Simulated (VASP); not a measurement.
# CaIr2 (Fd-3m) in VASP: further runs

The runs below take CaIr2 through single point, with r2SCAN.

Program: VASP 6.6.1. These are calculated values, not measurements. Logs are shortened: lines on timing, memory, paths and dates and some standing lists are left out, and cuts for length are marked.

## Step 1: The cell of the first run

Symmetry: Fd-3m, No. 227, cubic system. The conventional cell has a = 7.373 Å, b = 7.373 Å, c = 7.373 Å, α = 90.00°, β = 90.00°, γ = 90.00°. Within 4.0 Å of Ca (site symmetry -43m) lie 12 Ir at 3.06 Å and 4 Ca at 3.19 Å. Within 3.4 Å of Ir (site symmetry -3m) lie 6 Ir at 2.61 Å and 6 Ca at 3.06 Å.

## Step 2: Single point, r2SCAN (16.70 Å³/atom)

POSCAR

```
CaIr2
1.0
    0.0000000000      3.6867247158      3.6867247158
    3.6867247158      0.0000000000      3.6867247158
    3.6867247158      3.6867247158      0.0000000000
Ca Ir
2 4
Direct
    0.2500000000      0.2500000000      0.2500000000
    0.0000000000      0.0000000000      0.0000000000
    0.6250000000      0.6250000000      0.6250000000
    0.1250000000      0.6250000000      0.6250000000
    0.6250000000      0.1250000000      0.6250000000
    0.6250000000      0.6250000000      0.1250000000
```

INCAR.step1

```
PREC     = Accurate       # precision mode
ENCUT    = 520            # plane-wave cutoff, eV
ISMEAR   = 0              # smearing method
SIGMA    = 0.1            # smearing width, eV
LREAL    = F              # projectors in reciprocal space
LASPH    = T              # aspherical terms in the spheres
NELM     = 100            # most SCF steps
NBANDS   = 37             # bands
GGA      = PE             # functional
ALGO     = Normal         # electronic algorithm
EDIFF    = 1E-4           # SCF threshold, eV
LWAVE    = T              # write WAVECAR
LCHARG   = F              # write CHGCAR
```

INCAR.step2

```
PREC     = Accurate       # precision mode
ENCUT    = 520            # plane-wave cutoff, eV
EDIFF    = 1E-7           # SCF threshold, eV
ISMEAR   = 0              # smearing method
SIGMA    = 0.1            # smearing width, eV
LREAL    = F              # projectors in reciprocal space
LASPH    = T              # aspherical terms in the spheres
NELM     = 100            # most SCF steps
ALGO     = Normal         # electronic algorithm
ISIF     = 2              # what is computed and relaxed
LWAVE    = F              # write WAVECAR
LCHARG   = F              # write CHGCAR
METAGGA  = R2SCAN         # meta-GGA
LMIXTAU  = T            
NBANDS   = 37             # bands
ISTART   = 1
```

KPOINTS

```
Automatic mesh
0
Gamma
  8 8 8
```

Potentials or basis: VASP PAW PBE potentials, release 64 (Ca_sv, Ir).

The run is started by

```
$ cat potpaw_PBE.64/Ca_sv/POTCAR potpaw_PBE.64/Ir/POTCAR > POTCAR
$ cp INCAR.step1 INCAR
$ mpirun -np 1 vasp_std > vasp.out
$ cp INCAR.step2 INCAR
$ mpirun -np 1 vasp_std > vasp.out
```

OUTCAR:

```text
PREC = Accurate
   ENCUT = 520
   EDIFF = 1E-7
   ISMEAR = 0
   LREAL = F
   LASPH = T
   NELM = 100
   ISIF = 2
   METAGGA = R2SCAN
   ISTART = 1

 ion  position               nearest neighbor table
   1  0.250  0.250  0.250-   4 3.06   5 3.06   6 3.06   3 3.06   4 3.06   5 3.06   3 3.06   4 3.06
                             6 3.06   3 3.06   5 3.06   6 3.06
   2  0.000  0.000  0.000-   3 3.06   5 3.06   6 3.06   3 3.06   4 3.06   6 3.06   3 3.06   4 3.06
                             5 3.06   4 3.06   5 3.06   6 3.06
   3  0.625  0.625  0.625-   4 2.61   5 2.61   6 2.61   6 2.61   5 2.61   4 2.61   2 3.06   1 3.06
                             2 3.06   1 3.06   2 3.06   1 3.06
   4  0.125  0.625  0.625-   3 2.61   6 2.61   5 2.61   3 2.61   5 2.61   6 2.61   1 3.06   2 3.06
                             1 3.06   2 3.06   1 3.06   2 3.06
   5  0.625  0.125  0.625-   3 2.61   6 2.61   3 2.61   4 2.61   6 2.61   4 2.61   1 3.06   1 3.06
                             2 3.06   1 3.06   2 3.06   2 3.06
   6  0.625  0.625  0.125-   3 2.61   3 2.61   4 2.61   5 2.61   5 2.61   4 2.61   1 3.06   2 3.06
                             2 3.06   1 3.06   2 3.06   1 3.06

  LATTYP: Found a face centered cubic cell.
 ALAT       =     7.3734494316

  Lattice vectors:

 A1 = (   0.0000000000,   3.6867247158,   3.6867247158)
 A2 = (   3.6867247158,   0.0000000000,   3.6867247158)
 A3 = (   3.6867247158,   3.6867247158,   0.0000000000)

Analysis of symmetry for initial positions (statically):
=====================================================================
 Subroutine PRICEL returns:
 Original cell was already a primitive cell.

 Routine SETGRP: Setting up the symmetry group for a
 face centered cubic supercell.

 Subroutine GETGRP returns: Found 48 space group operations
 (whereof 24 operations were pure point group operations)
 out of a pool of 48 trial point group operations.

The static configuration has the point symmetry T_d .
 The point group associated with its full space group is O_h .

Analysis of symmetry for dynamics (positions and initial velocities):
=====================================================================
 Subroutine PRICEL returns:
 Original cell was already a primitive cell.

 Routine SETGRP: Setting up the symmetry group for a
 face centered cubic supercell.

 Subroutine GETGRP returns: Found 48 space group operations
 (whereof 24 operations were pure point group operations)
 out of a pool of 48 trial point group operations.

[... 106 lines left out ...]
   LASPH  =      T    aspherical Exc in radial PAW
   ENCUT  =  520.0 eV  38.22 Ry    6.18 a.u.   9.69  9.69  9.69*2*pi/ulx,y,z
   NELM   =    100;   NELMIN=  2; NELMDL=  0     # of ELM steps
   EDIFF  = 0.1E-06   stopping-criterion for ELM
   LREAL  =      F    real-space projection
   EDIFFG = 0.1E-05   stopping-criterion for IOM
   NSW    =      0    number of steps for IOM
   IBRION =     -1    ionic relax: 0-MD 1-quasi-New 2-CG
   NFREE  =      0    steps in history (QN), initial steepest desc. (CG)
   ISIF   =      2    stress and relaxation
   ISYM   =      2    0-nonsym 1-usesym 2-fastsym
   POTIM  = 0.5000    time-step for ionic-motion
   TEBEG  =    0.0;   TEEND  =   0.0 temperature during run
   PSTRESS=    0.0 pullay stress
   NELECT =      56.0000    total number of electrons
   NUPDOWN=      -1.0000    fix difference up-down
   EMIN   =  10.00;   EMAX   =-10.00  energy-range for DOS
   EFERMI =   0.00;   METHOD = LEGACY
   ISMEAR =     0;   SIGMA  =   0.10  broadening in eV -4-tet -1-fermi 0-gaus
   EFERMI_NEDOS =   21; number of points for ismear=-14 and -15
   IALGO  =     38    algorithm
   IMIX   =      4    mixing-type and parameters
     AMIX     =   0.40;   BMIX     =  1.00
     AMIX_MAG =   1.60;   BMIX_MAG =  1.00
  volume/ion in A,a.u.               =      16.70       112.72
  Fermi-wavevector in a.u.,A,eV,Ry     =   1.348404  2.548115 24.738034  1.818194
  Thomas-Fermi vector in A             =   2.476076
   LORBIT       =      0    0 simple, 1 ext, 2 COOP (PROOUT), +10 PAW based schemes
   METAGGA = R2SCAN    functional components
   LHFCALC =     F    Hartree Fock is set to
   AEXX    =    0.0000 exact exchange contribution
   IVDW    =     0    specifies the selected vdW correction
   LEPSILON=     F    determine dielectric tensor
   LRPA    =     F    only Hartree local field effects (RPA)
 non-spin polarized calculation
 Gauss-broadening in eV      SIGMA  =   0.10
  energy-cutoff  :      520.00
  volume of cell :      100.22
 maximum number of plane-waves:      2733
   NGX = 19   NGY = 19   NGZ = 19

 number of electron      56.0000001 magnetization

 Free energy of the ion-electron system (eV)
  ---------------------------------------------------
  ext. energy  EPLUGINS =         0.00000000
  ---------------------------------------------------
  free energy    TOTEN  =      -226.44615337 eV

  energy without entropy =     -226.42198541  energy(sigma->0) =     -226.43406939

 E-fermi :   7.1523     XC(G=0): -13.2370

 val. band max:        7.1398372460   @ k =   0.5000   0.0000   0.0000
 cond. band min:       7.1661367393   @ k =  -0.3750   0.2500   0.1250
 fundamental gap:      0.0262994934
 Fermi energy:         7.1522632183

 k-point     1 :       0.0000    0.0000    0.0000
  band No.  band energies     occupation
      1     -34.2937      2.00000
      2     -34.1750      2.00000
      3     -14.6402      2.00000
      4     -14.6402      2.00000
      5     -14.6402      2.00000
      6     -14.3581      2.00000
[... 949 lines left out ...]
     36      11.5673      0.00000
     37      12.3189      0.00000

 [... further k-points ...]
[... 5 lines left out ...]
  --------------------------------------------------------------------------------------
  -------------------------------------------------------------------------------------
  Total        9.0294654      9.0294654      9.0294654     -0.0000000     -0.0000000      0.0000000
  in kB      144.3512313    144.3512313    144.3512313     -0.0000000     -0.0000000      0.0000000
  external PRESSURE =     144.3512313 kB  Pullay stress =       0.0000000 kB

 VOLUME and BASIS-vectors are now :
 -----------------------------------------------------------------------------
  energy-cutoff  :      520.00
  volume of cell :      100.22
      direct lattice vectors                 reciprocal lattice vectors
     0.000000000  3.686724716  3.686724716    -0.135621734  0.135621734  0.135621734
     3.686724716  0.000000000  3.686724716     0.135621734 -0.135621734  0.135621734
     3.686724716  3.686724716  0.000000000     0.135621734  0.135621734 -0.135621734

 POSITION                                       TOTAL-FORCE (eV/Angst)
 -----------------------------------------------------------------------------------
      1.84336      1.84336      1.84336        -0.000000     -0.000000     -0.000000
      0.00000      0.00000      0.00000        -0.000000      0.000000      0.000000
      4.60841      4.60841      4.60841         0.000000      0.000000      0.000000
      4.60841      2.76504      2.76504         0.000000      0.000000      0.000000
      2.76504      4.60841      2.76504         0.000000     -0.000000      0.000000
      2.76504      2.76504      4.60841         0.000000      0.000000      0.000000
 -----------------------------------------------------------------------------------
    total drift:                                0.000000      0.000000      0.000000

  FREE ENERGIE OF THE ION-ELECTRON SYSTEM (eV)
  ---------------------------------------------------
  free  energy   TOTEN  =      -226.4461533663 eV

  energy  without entropy=     -226.4219854070  energy(sigma->0) =     -226.43406939
```

OSZICAR.step1:

```text
N       E                     dE             d eps       ncg     rms          rms(c)
DAV:   1     0.599725330883E+03    0.59973E+03   -0.26231E+04  2146   0.154E+03
DAV:   2    -0.160050780427E+01   -0.60133E+03   -0.58018E+03  2146   0.477E+02
DAV:   3    -0.427649028241E+02   -0.41164E+02   -0.38926E+02  3231   0.116E+02
DAV:   4    -0.458743568401E+02   -0.31095E+01   -0.30810E+01  3428   0.272E+01
DAV:   5    -0.459386800078E+02   -0.64323E-01   -0.64248E-01  3198   0.340E+00    0.274E+01
DAV:   6    -0.422163177205E+02    0.37224E+01   -0.29240E+01  3034   0.340E+01    0.895E+00
DAV:   7    -0.417187629253E+02    0.49755E+00   -0.28087E+00  2862   0.114E+01    0.547E+00
DAV:   8    -0.416021638284E+02    0.11660E+00   -0.43222E-01  3043   0.402E+00    0.127E+00
DAV:   9    -0.415819113922E+02    0.20252E-01   -0.11434E-01  3276   0.240E+00    0.240E-01
DAV:  10    -0.415817474851E+02    0.16391E-03   -0.34312E-03  2639   0.400E-01    0.107E-01
DAV:  11    -0.415817610583E+02   -0.13573E-04   -0.43730E-04  2613   0.143E-01
   1 F= -.41581761E+02 E0= -.41568709E+02  d E =-.261051E-01
```

Wall time 3.6 min (1 thread of Intel Xeon 6975P-C (Granite Rapids), shared host); peak memory 0.32 GiB.

What came out:

| Quantity | Value |
| --- | --- |
| Free energy | -226.4462 eV |
| Pressure | 14.4 GPa |
| Band gap on the k mesh | zero (bands 28 and 29 overlap by 1.31 eV) |

Caveat: the cell stands under pressure; the PAW data sets were made with another functional, which shifts forces and pressure a little; spin-orbit coupling is left out, which moves the levels of the heavy elements.

## Step 3: Single point, r2SCAN (17.24 Å³/atom)

This run uses another cell than the first one, of 17.24 Å³/atom.

Edit POSCAR of step 2 so:

```diff
@@ -2,5 +2,5 @@
 1.0
-    0.0000000000      3.6867247158      3.6867247158
-    3.6867247158      0.0000000000      3.6867247158
-    3.6867247158      3.6867247158      0.0000000000
+    0.0000000000      3.7255351965      3.7255351965
+    3.7255351965      0.0000000000      3.7255351965
+    3.7255351965      3.7255351965      0.0000000000
 Ca Ir
```

INCAR.step1

```
PREC = Accurate ; ENCUT = 520
ISMEAR = 0 ; SIGMA = 0.1
LREAL = F ; LASPH = T
NELM = 80 ; NBANDS = 37
GGA = PE ; ALGO = Normal
EDIFF = 1E-4 ; LWAVE = T
LCHARG = F
```

INCAR.step2

```
PREC = Accurate ; ENCUT = 520
EDIFF = 1E-6 ; ISMEAR = 0
SIGMA = 0.1 ; LREAL = F
LASPH = T ; NELM = 80
ALGO = Normal ; ISIF = 2
LWAVE = F ; LCHARG = T
METAGGA = R2SCAN ; LMIXTAU = T
LELF = T ; LVHAR = T
NBANDS = 37 ; ISTART = 1
```

KPOINTS

```
regular mesh
0
Gamma
  8 8 8
```

Potentials or basis: VASP PAW PBE potentials, release 64 (Ca_sv, Ir).

The run is started by

```
$ cat potpaw_PBE.64/Ca_sv/POTCAR potpaw_PBE.64/Ir/POTCAR > POTCAR
$ cp INCAR.step1 INCAR
$ mpirun -np 1 vasp_std > vasp.out
$ cp INCAR.step2 INCAR
$ mpirun -np 1 vasp_std > vasp.out
```

Wall time 3.2 min (1 thread of Intel Xeon 6975P-C (Granite Rapids), shared host); peak memory 0.31 GiB.

The run converged. Its results:

| Quantity | Value |
| --- | --- |
| Free energy | -226.6607 eV |
| Pressure | 7.2 GPa |
| Band gap on the k mesh | zero (bands 28 and 29 overlap by 1.30 eV) |

Levels at points of the mesh, in eV from the Fermi level:
```csv
k point,band 26,band 27,band 28,band 29,band 30,band 31
"(0.00, 0.00, 0.00)",-0.21,1.09,1.09,1.09,1.20,1.20
"(0.50, 0.00, 0.00)",-0.52,-0.46,-0.01,-0.01,2.00,2.62
"(0.50, 0.50, 0.00)",-2.05,-0.39,-0.39,-0.19,-0.19,1.95
```

Caveat: the cell stands under pressure; the PAW data sets were made with another functional, which shifts forces and pressure a little; spin-orbit coupling is left out, which moves the levels of the heavy elements.

## Step 4: Single point, r2SCAN

This run uses another cell than the first one, of 17.77 Å³/atom.

Edit POSCAR of step 3 so:

```diff
@@ -2,5 +2,5 @@
 1.0
-    0.0000000000      3.7255351965      3.7255351965
-    3.7255351965      0.0000000000      3.7255351965
-    3.7255351965      3.7255351965      0.0000000000
+    0.0000000000      3.7635534876      3.7635534876
+    3.7635534876      0.0000000000      3.7635534876
+    3.7635534876      3.7635534876      0.0000000000
 Ca Ir
```

INCAR.step1

```
SYSTEM = CaIr2
ALGO = Normal ; EDIFF = 1E-4
ENCUT = 520 ; GGA = PE
ISMEAR = 0 ; LASPH = .TRUE.
LCHARG = .FALSE. ; LREAL = .FALSE.
LWAVE = .TRUE. ; NBANDS = 37
NELM = 100 ; PREC = Accurate
SIGMA = 0.1
```

INCAR.step2

```
SYSTEM = CaIr2
ALGO = Normal ; EDIFF = 1E-6
ENCUT = 520 ; ISIF = 2
ISMEAR = 0 ; ISTART = 1
LASPH = .TRUE. ; LCHARG = .FALSE.
LMIXTAU = .TRUE. ; LREAL = .FALSE.
LWAVE = .FALSE. ; METAGGA = R2SCAN
NBANDS = 37 ; NELM = 100
PREC = Accurate ; SIGMA = 0.1
```

KPOINTS

```
k-points
0
G
  8 8 8
  0 0 0
```

Potentials or basis: VASP PAW PBE potentials, release 64 (Ca_sv, Ir).

The run is started by

```
$ cat potpaw_PBE.64/Ca_sv/POTCAR potpaw_PBE.64/Ir/POTCAR > POTCAR
$ cp INCAR.step1 INCAR
$ mpirun -np 1 vasp_std > vasp.out
$ cp INCAR.step2 INCAR
$ mpirun -np 1 vasp_std > vasp.out
```

OUTCAR:

```text
SYSTEM = CaIr2
   EDIFF = 1E-6
   ENCUT = 520
   ISIF = 2
   ISMEAR = 0
   ISTART = 1
   LASPH = .TRUE.
   LREAL = .FALSE.
   METAGGA = R2SCAN
   NELM = 100
   PREC = Accurate

 ion  position               nearest neighbor table
   1  0.250  0.250  0.250-   4 3.12   5 3.12   6 3.12   3 3.12   4 3.12   5 3.12   3 3.12   4 3.12
                             6 3.12   3 3.12   5 3.12   6 3.12
   2  0.000  0.000  0.000-   3 3.12   5 3.12   6 3.12   3 3.12   4 3.12   6 3.12   3 3.12   4 3.12
[... 1177 lines left out ...]
  -------------------------------------------------------------------------------------
  Total        0.6952598      0.6952598      0.6952598     -0.0000000      0.0000000      0.0000000
  in kB       10.4480068     10.4480068     10.4480068     -0.0000000      0.0000000      0.0000000
  external PRESSURE =      10.4480068 kB  Pullay stress =       0.0000000 kB

 VOLUME and BASIS-vectors are now :
 -----------------------------------------------------------------------------
  energy-cutoff  :      520.00
  volume of cell :      106.62
      direct lattice vectors                 reciprocal lattice vectors
     0.000000000  3.763553488  3.763553488    -0.132853167  0.132853167  0.132853167
     3.763553488  0.000000000  3.763553488     0.132853167 -0.132853167  0.132853167
     3.763553488  3.763553488  0.000000000     0.132853167  0.132853167 -0.132853167

 POSITION                                       TOTAL-FORCE (eV/Angst)
 -----------------------------------------------------------------------------------
      1.88178      1.88178      1.88178        -0.000000     -0.000000      0.000000
      0.00000      0.00000      0.00000         0.000000      0.000000     -0.000000
      4.70444      4.70444      4.70444         0.000000     -0.000000      0.000000
      4.70444      2.82267      2.82267         0.000000     -0.000000      0.000000
      2.82267      4.70444      2.82267         0.000000     -0.000000      0.000000
      2.82267      2.82267      4.70444         0.000000     -0.000000      0.000000
 -----------------------------------------------------------------------------------
    total drift:                                0.000000      0.000000      0.000000

  FREE ENERGIE OF THE ION-ELECTRON SYSTEM (eV)
  ---------------------------------------------------
  free  energy   TOTEN  =      -226.7419071096 eV

  energy  without entropy=     -226.7149033532  energy(sigma->0) =     -226.72840523
```

Wall time 3.3 min (1 thread of Intel Xeon 6975P-C (Granite Rapids), shared host); peak memory 0.31 GiB.

What came out:

* Free energy: -226.7419 eV
* Pressure: 1.0 GPa
* Band gap on the k mesh: zero (bands 28 and 29 overlap by 1.29 eV)

Levels at points of the mesh, in eV from the Fermi level:
```tsv
k point	band 25	band 26	band 27	band 28	band 29	band 30	band 31	band 32
(0.00, 0.00, 0.00)	-0.19	-0.19	1.09	1.09	1.09	1.25	1.25	1.41
(0.50, 0.00, 0.00)	-0.49	-0.49	-0.44	-0.01	-0.01	1.95	2.59	2.59
(0.50, 0.50, 0.00)	-1.96	-1.96	-0.38	-0.38	-0.18	-0.18	1.91	1.91
```

Caveat: the PAW data sets were made with another functional, which shifts forces and pressure a little; spin-orbit coupling is left out, which moves the levels of the heavy elements.

## Step 5: Single point, r2SCAN

This run uses another cell than the first one, of 17.77 Å³/atom.

POSCAR is that of step 4.

INCAR.step1

```
PREC = Accurate
ENCUT = 520
ISMEAR = 0
SIGMA = 0.1
LREAL = F
LASPH = T
NELM = 100
NBANDS = 37
GGA = PE
ALGO = Normal
EDIFF = 1E-4
LWAVE = T
LCHARG = F
```

INCAR.step2

```
PREC = Accurate
ENCUT = 520
EDIFF = 1E-6
ISMEAR = 0
SIGMA = 0.1
LREAL = F
LASPH = T
NELM = 100
ALGO = Normal
ISIF = 2
LWAVE = F
LCHARG = F
METAGGA = R2SCAN
LMIXTAU = T
NBANDS = 37
ISTART = 1
```

KPOINTS

```
regular mesh
0
Gamma
  8 8 8
```

The run is started by

```
$ cat potpaw_PBE.64/Ca_sv/POTCAR potpaw_PBE.64/Ir/POTCAR > POTCAR
$ cp INCAR.step1 INCAR
$ mpirun -np 1 vasp_std > vasp.out
$ cp INCAR.step2 INCAR
$ mpirun -np 1 vasp_std > vasp.out
```

Wall time 9.3 min (1 thread of Intel Xeon 8259CL, shared host); peak memory 0.32 GiB.

It converged, with:

```
Free energy            : -226.7419 eV
Pressure               : 1.0 GPa
Band gap on the k mesh : zero (bands 28 and 29 overlap by 1.29 eV)
```

Levels at points of the mesh, in eV from the Fermi level:
```tsv
k point	band 25	band 26	band 27	band 28	band 29	band 30	band 31	band 32
(0.00, 0.00, 0.00)	-0.19	-0.19	1.09	1.09	1.09	1.25	1.25	1.41
(0.50, 0.00, 0.00)	-0.49	-0.49	-0.44	-0.01	-0.01	1.95	2.59	2.59
(0.50, 0.50, 0.00)	-1.96	-1.96	-0.38	-0.38	-0.18	-0.18	1.91	1.91
```

Caveat: the PAW data sets were made with another functional, which shifts forces and pressure a little; spin-orbit coupling is left out, which moves the levels of the heavy elements.

(Part 1 of 2 ends here.)
